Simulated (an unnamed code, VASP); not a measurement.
## Two plane-wave programs on GeCN2

```
Ge C N
1.0
     1.87987    1.13212    5.23015
    -1.72389    1.10116    5.17982
     0.05118   -2.03659    5.16360
Ge C N
1 1 2
Direct
  0.00482 0.97797 0.00882
  0.48241 0.51102 0.49994
  0.39353 0.43814 0.40719
  0.61925 0.57288 0.58406
```

Change from the starting cell: all atoms moved at random, cell strained at random.

Alike in both runs: task single point; functional PBEsol; k mesh 9 × 9 × 9; occupations gaussian, width 0.02 eV; no spin polarisation.

|  | VASP | unnamed code |
| --- | --- | --- |
| version | VASP 6.6.1 | unnamed code |
| potentials or method | VASP PAW PBE potentials, release 64 (Ge_d, C, N) | scalar-relativistic, plane waves, PAW |
| plane-wave cutoff (eV) | 520 | 420 |
| valence electrons in the cell | 28 | 28 |

|  | VASP | unnamed code | unnamed code less VASP |
| --- | --- | --- | --- |
| gap on the k mesh at the Fermi level (eV) | 1.08 | 1.09 | +0.003 |
| least direct gap on the mesh (eV) | 1.59 | 1.59 | +0.002 |
| pressure (GPa) | -22.1 | -22.2 | -0.09 |
| largest component of the traceless stress (GPa) | 33.97 | 34.40 | +0.426 |
| rms of the force components (eV/Å) | 2.701 | 2.731 | +0.0299 |

Atom by atom the forces differ by 0.039 eV/Å (rms over components). The functional is the same, so the differences come from potentials, cutoffs and numerics.

Caveats: so large a pressure means that the cell lies far from this level's equilibrium, or that cutoff or potentials fall short (VASP); the potentials were made for another functional, which shifts forces and pressure (VASP); an odd mesh through Γ misses points on the zone boundary, where band edges often lie.

Cost of the runs:

|  | VASP | unnamed code |
| --- | --- | --- |
| wall time | not given | 76 s |
| run on | 1 core | 1 thread |
| processor | Intel Xeon 6975P-C (Granite Rapids) | not recorded |
| launch command | `mpirun -np 1 vasp_std > vasp.out` | `dft run input.yaml --threads 1 --pin off --max-ram 1331MiB --backend cpu --events-out ev --progress --plain --runs-dir out` |

Each time is that of a single run on a host shared with other jobs, which can slow it. A run may also have computed things that aren't shown. The unnamed code was a development build.
